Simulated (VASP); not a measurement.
# Settings for MgH₂: molecular dynamics at constant energy

MgH₂, Pa-3 (no. 205), 24 atoms in the cell. PBE, molecular dynamics; PAW potentials Mg, H (PBE set). VASP 6.6.1.

Wanted: spread of the conserved energy within 1 meV/atom.

Ensemble: NVE; Temperature set (K): 300; Hydrogen mass (amu): natural.

POSCAR:
```
MgH2
1.0
    4.7892341100      0.0000000000      0.0000000000
    0.0000000000      4.7892341100      0.0000000000
    0.0000000000      0.0000000000      9.5784682200
Mg H
8 16
Direct
    0.0000000000      0.0000000000      0.0000000000
    0.0000000000      0.0000000000      0.5000000000
    0.0000000000      0.5000000000      0.2500000000
    0.0000000000      0.5000000000      0.7500000000
    0.5000000000      0.0000000000      0.2500000000
    0.5000000000      0.0000000000      0.7500000000
    0.5000000000      0.5000000000      0.0000000000
    0.5000000000      0.5000000000      0.5000000000
    0.3439385400      0.3439385400      0.1719692700
    0.3439385400      0.3439385400      0.6719692700
    0.6560614600      0.8439385400      0.0780307300
    0.6560614600      0.8439385400      0.5780307300
    0.1560614600      0.6560614600      0.4219692700
    0.1560614600      0.6560614600      0.9219692700
    0.8439385400      0.1560614600      0.3280307300
    0.8439385400      0.1560614600      0.8280307300
    0.6560614600      0.6560614600      0.3280307300
    0.6560614600      0.6560614600      0.8280307300
    0.3439385400      0.1560614600      0.4219692700
    0.3439385400      0.1560614600      0.9219692700
    0.8439385400      0.3439385400      0.0780307300
    0.8439385400      0.3439385400      0.5780307300
    0.1560614600      0.8439385400      0.1719692700
    0.1560614600      0.8439385400      0.6719692700
```

## Time step (fs)

| Time step (fs) | Spread of the conserved energy (meV/atom) | Time (s) |
|---|---|---|
| 3 | 1.9 | 42 |
| 2 | 0.8 | 65 |
| 1.5 | 0.4 | 81 |
| 1 | 0.2 | 102 |
| 0.75 | 0.1 | 134 |
| 0.5 | 0.0 | 192 |
| 0.25 (reference) | 0.0 | 366 |

Chosen: 2, the loosest value from which every tighter one stays within the tolerance.

## All choices together

| Input | Spread of the conserved energy (meV/atom) | Time (s) |
|---|---|---|
| chosen settings | 0.8 | 65 |
| reference settings throughout | 0.0 | 366 |

The tolerance is met.

## The input

INCAR:
```
SYSTEM = MgH2
GGA = PE
PREC = Normal
ENCUT = 250
EDIFF = 1E-6
NELMIN = 4
NELM = 60
ALGO = Normal
LREAL = Auto
LASPH = .True.
ISMEAR = 0
SIGMA = 0.05
ISYM = 0
LWAVE = .False.
LCHARG = .False.
IBRION = 0
NSW = 20
POTIM = 2.0
TEBEG = 300
MDALGO = 1
ANDERSEN_PROB = 0.0
ISIF = 2
RANDOM_SEED = 663637 0 0
KPAR = 2
NCORE = 2
```

KPOINTS:
```
k-points
0
Monkhorst-Pack
  2 2 1
```

Commands:
```
cat potpaw_PBE.64/Mg/POTCAR potpaw_PBE.64/H/POTCAR > POTCAR
mpirun -np 4 vasp_std > vasp.out
```

Limits: 40 fs of 24 atoms are too short for converged averages; the cell is only 4.8 Å across, so each atom moves in step with near copies of itself.

The chosen input took VASP 6.6.1 65 s on 4 cores (AMD EPYC 9R45 (Zen 5)), a shared host.

## An input that fails: time step far too long

It runs to its end, but against the starting run it is off by 6.2 meV/atom in the spread of the conserved energy.

Changed tags against the starting input:
```
- NSW = 80
- POTIM = 0.5
+ NSW = 20
+ POTIM = 5
```
